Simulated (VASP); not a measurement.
# Re2C (P6_3/mmc) in VASP: single point with PBEsol

Aim: the single point of Re2C with PBEsol.

All numbers are computed with VASP 6.6.1; they aren't measurements. Logs are shortened: lines on timing, memory, paths and dates and some standing lists are left out, and cuts for length are marked.

**1. The cell of the first run**

The structure is hexagonal, space group P6_3/mmc (No. 194). The conventional cell has a = 2.835 Å, b = 2.835 Å, c = 9.823 Å, α = 90.00°, β = 90.00°, γ = 120.00°. Re (site symmetry 3m) has 3 C at 2.15 Å and 10 Re at 2.69 to 2.83 Å within 2.9 Å. C (site symmetry -6m2) has 6 Re at 2.15 Å and 6 C at 2.83 Å within 2.9 Å.

**2. Single point, PBEsol**

INCAR reads:

```
  PREC = Accurate
  ENCUT = 600
  EDIFF = 1E-6
  ISMEAR = 0
  SIGMA = 0.1
  LREAL = False
  LASPH = True
  NELM = 120
  ALGO = Normal
  ISIF = 2
  LWAVE = False
  LCHARG = False
  GGA = PS
  NBANDS = 43
  GGA_COMPAT = False
```

KPOINTS reads:

```
Automatic mesh
0
Gamma
  15 15 4
```

POSCAR reads:

```
Re2C
1.0
    2.8346083712      0.0000000000      0.0000000000
   -1.4173041856      2.4548428593      0.0000000000
    0.0000000000      0.0000000000      9.8226840271
Re C
4 2
Direct
    0.3333333333      0.6666666667      0.6083694995
    0.6666666667      0.3333333333      0.1083694995
    0.6666666667      0.3333333333      0.3916305005
    0.3333333333      0.6666666667      0.8916305005
    0.3333333333      0.6666666667      0.2500000000
    0.6666666667      0.3333333333      0.7500000000
```

Potentials or basis: VASP PAW PBE potentials, release 64 (Re_sv_GW, C).

Run with:

```console
$ cat potpaw_PBE.64/Re_sv_GW/POTCAR potpaw_PBE.64/C/POTCAR > POTCAR
$ mpirun -np 1 vasp_std > vasp.out
```

OUTCAR:

```text
PREC = Accurate
   ENCUT = 600
   EDIFF = 1E-6
   ISMEAR = 0
   LREAL = False
   LASPH = True
   NELM = 120
   ISIF = 2
   GGA = PS

 ion  position               nearest neighbor table
   1  0.333  0.667  0.608-   6 2.15   6 2.15   6 2.15   3 2.69   3 2.69   3 2.69   4 2.78
   2  0.667  0.333  0.108-   5 2.15   5 2.15   5 2.15   4 2.69   4 2.69   4 2.69   3 2.78
   3  0.667  0.333  0.392-   5 2.15   5 2.15   5 2.15   1 2.69   1 2.69   1 2.69   2 2.78
   4  0.333  0.667  0.892-   6 2.15   6 2.15   6 2.15   2 2.69   2 2.69   2 2.69   1 2.78
   5  0.333  0.667  0.250-   2 2.15   3 2.15   2 2.15   3 2.15   2 2.15   3 2.15
   6  0.667  0.333  0.750-   1 2.15   4 2.15   1 2.15   4 2.15   1 2.15   4 2.15

  LATTYP: Found a hexagonal cell.
 ALAT       =     2.8346083712
 C/A-ratio  =     3.4652702387

  Lattice vectors:

 A1 = (   2.8346083712,   0.0000000000,   0.0000000000)
 A2 = (  -1.4173041856,   2.4548428593,   0.0000000000)
 A3 = (   0.0000000000,   0.0000000000,   9.8226840271)

Analysis of symmetry for initial positions (statically):
=====================================================================
 Subroutine PRICEL returns:
 Original cell was already a primitive cell.

 Routine SETGRP: Setting up the symmetry group for a
 hexagonal supercell.

 Subroutine GETGRP returns: Found 24 space group operations
 (whereof 12 operations were pure point group operations)
 out of a pool of 24 trial point group operations.

The static configuration has the point symmetry D_3d.
 The point group associated with its full space group is D_6h.

Analysis of symmetry for dynamics (positions and initial velocities):
=====================================================================
 Subroutine PRICEL returns:
 Original cell was already a primitive cell.

 Routine SETGRP: Setting up the symmetry group for a
 hexagonal supercell.

 Subroutine GETGRP returns: Found 24 space group operations
 (whereof 12 operations were pure point group operations)
 out of a pool of 24 trial point group operations.

The dynamic configuration has the point symmetry D_3d.
 The point group associated with its full space group is D_6h.

 Subroutine INISYM returns: Found 24 space group operations
 (whereof 12 operations are pure point group operations),
 and found     1 'primitive' translations

----------------------------------------------------------------------------------------
[... 96 lines left out ...]
   LNONCOLLINEAR =      F non collinear calculations
   LSORBIT =      F    spin-orbit coupling
   LASPH  =      T    aspherical Exc in radial PAW
   ENCUT  =  600.0 eV  44.10 Ry    6.64 a.u.   5.66  5.66 19.62*2*pi/ulx,y,z
   NELM   =    120;   NELMIN=  2; NELMDL= -5     # of ELM steps
   EDIFF  = 0.1E-05   stopping-criterion for ELM
   LREAL  =      F    real-space projection
[... 7 lines left out ...]
   TEBEG  =    0.0;   TEEND  =   0.0 temperature during run
   PSTRESS=    0.0 pullay stress
   NELECT =      68.0000    total number of electrons
   NUPDOWN=      -1.0000    fix difference up-down
   EMIN   =  10.00;   EMAX   =-10.00  energy-range for DOS
   EFERMI =   0.00;   METHOD = LEGACY
   ISMEAR =     0;   SIGMA  =   0.10  broadening in eV -4-tet -1-fermi 0-gaus
   EFERMI_NEDOS =   21; number of points for ismear=-14 and -15
   IALGO  =     38    algorithm
   IMIX   =      4    mixing-type and parameters
     AMIX     =   0.40;   BMIX     =  1.00
     AMIX_MAG =   1.60;   BMIX_MAG =  1.00
  volume/ion in A,a.u.               =      11.39        76.88
  Fermi-wavevector in a.u.,A,eV,Ry     =   1.634289  3.088358 36.339802  2.670900
  Thomas-Fermi vector in A             =   2.725953
   LORBIT       =      0    0 simple, 1 ext, 2 COOP (PROOUT), +10 PAW based schemes
   GGA     = PS    functional components
   LHFCALC =     F    Hartree Fock is set to
   AEXX    =    0.0000 exact exchange contribution
   IVDW    =     0    specifies the selected vdW correction
   LEPSILON=     F    determine dielectric tensor
   LRPA    =     F    only Hartree local field effects (RPA)
 non-spin polarized calculation
 Gauss-broadening in eV      SIGMA  =   0.10
  energy-cutoff  :      600.00
  volume of cell :       68.35
 maximum number of plane-waves:      2303
 NGX is ok and might be reduce to    24
   NGX = 11   NGY = 11   NGZ = 39

 number of electron      67.9999993 magnetization

 Free energy of the ion-electron system (eV)
  ---------------------------------------------------
  ext. energy  EPLUGINS =         0.00000000
  ---------------------------------------------------
  free energy    TOTEN  =       -80.16575226 eV

  energy without entropy =      -80.16041814  energy(sigma->0) =      -80.16308520

 E-fermi :  13.2139     XC(G=0): -14.3933

 val. band max:       13.1761176812   @ k =   0.2667   0.1333   0.0000
 cond. band min:      13.2269725189   @ k =   0.2000   0.0667   0.5000
 fundamental gap:      0.0508548378
 Fermi energy:        13.2139116611

 k-point     1 :       0.0000    0.0000    0.0000
  band No.  band energies     occupation
      1     -67.2643      2.00000
      2     -67.2462      2.00000
      3     -67.1851      2.00000
      4     -67.1670      2.00000
      5     -29.6178      2.00000
      6     -29.2872      2.00000
[... 1093 lines left out ...]
     42      17.9842      0.00000
     43      18.7870      0.00000

 [... further k-points ...]

------------------------ aborting loop because EDIFF is reached ----------------------------------------

  FORCE on cell =-STRESS in cart. coord.  units (eV):
  Direction    XX          YY          ZZ          XY          YZ          ZX
  --------------------------------------------------------------------------------------
  -------------------------------------------------------------------------------------
  Total       -0.6864935     -0.6864935     -0.7179485     -0.0000000      0.0000000     -0.0000000
  in kB      -16.0916317    -16.0916317    -16.8289466     -0.0000000      0.0000000     -0.0000000
  external PRESSURE =     -16.3374034 kB  Pullay stress =       0.0000000 kB

 VOLUME and BASIS-vectors are now :
 -----------------------------------------------------------------------------
  energy-cutoff  :      600.00
  volume of cell :       68.35
      direct lattice vectors                 reciprocal lattice vectors
     2.834608371  0.000000000  0.000000000     0.352782420  0.203679025  0.000000000
    -1.417304186  2.454842859  0.000000000     0.000000000  0.407358050  0.000000000
     0.000000000  0.000000000  9.822684027     0.000000000  0.000000000  0.101805168

 POSITION                                       TOTAL-FORCE (eV/Angst)
 -----------------------------------------------------------------------------------
     -0.00000      1.63656      5.97582        -0.000000     -0.000000     -0.043096
      1.41730      0.81828      1.06448         0.000000      0.000000     -0.043096
      1.41730      0.81828      3.84686         0.000000      0.000000      0.043096
     -0.00000      1.63656      8.75820         0.000000     -0.000000      0.043096
     -0.00000      1.63656      2.45567         0.000000     -0.000000      0.000000
      1.41730      0.81828      7.36701        -0.000000     -0.000000      0.000000
 -----------------------------------------------------------------------------------
    total drift:                               -0.000000      0.000000     -0.000000

  FREE ENERGIE OF THE ION-ELECTRON SYSTEM (eV)
  ---------------------------------------------------
  free  energy   TOTEN  =       -80.1657522590 eV

  energy  without entropy=      -80.1604181400  energy(sigma->0) =      -80.16308520
```

stdout:

```text
POSCAR found type information on POSCAR ReC
 POSCAR found :  2 types and       6 ions
 scaLAPACK will be used
 -----------------------------------------------------------------------------
|                                                                             |
|                                                                             |
|     You enforced a specific xc type in the INCAR file but a different       |
|     I HOPE YOU KNOW WHAT YOU ARE DOING!                                     |
|                                                                             |
 -----------------------------------------------------------------------------

 LDA part: xc-table for (Slater+PW92), standard interpolation
 POSCAR, INCAR and KPOINTS ok, starting setup
 FFT: planning ... GRIDC
 FFT: planning ... GRID_SOFT
 FFT: planning ... GRID
 WAVECAR not read
 entering main loop
```

Run time: 12 min. Hardware: 1 thread of AMD EPYC 7R43 (Zen 3), shared host; peak memory 0.32 GiB.

What came out:

```yaml
Free_energy: -80.1658 eV
Pressure: -1.6 GPa
Largest_force: 0.043 eV/Å
Band_gap_on_the_k_mesh: zero (bands 34 and 35 overlap by 3.29 eV)
```

Forces on the atoms (eV/Å):
```
Re   0.000  0.000 -0.043
Re   0.000  0.000 -0.043
Re   0.000  0.000  0.043
Re   0.000  0.000  0.043
C    0.000  0.000  0.000
C    0.000  0.000  0.000
```

Caveat: the PAW data sets were made with another functional, which shifts forces and pressure a little; spin-orbit coupling is left out, which moves the levels of the heavy elements.
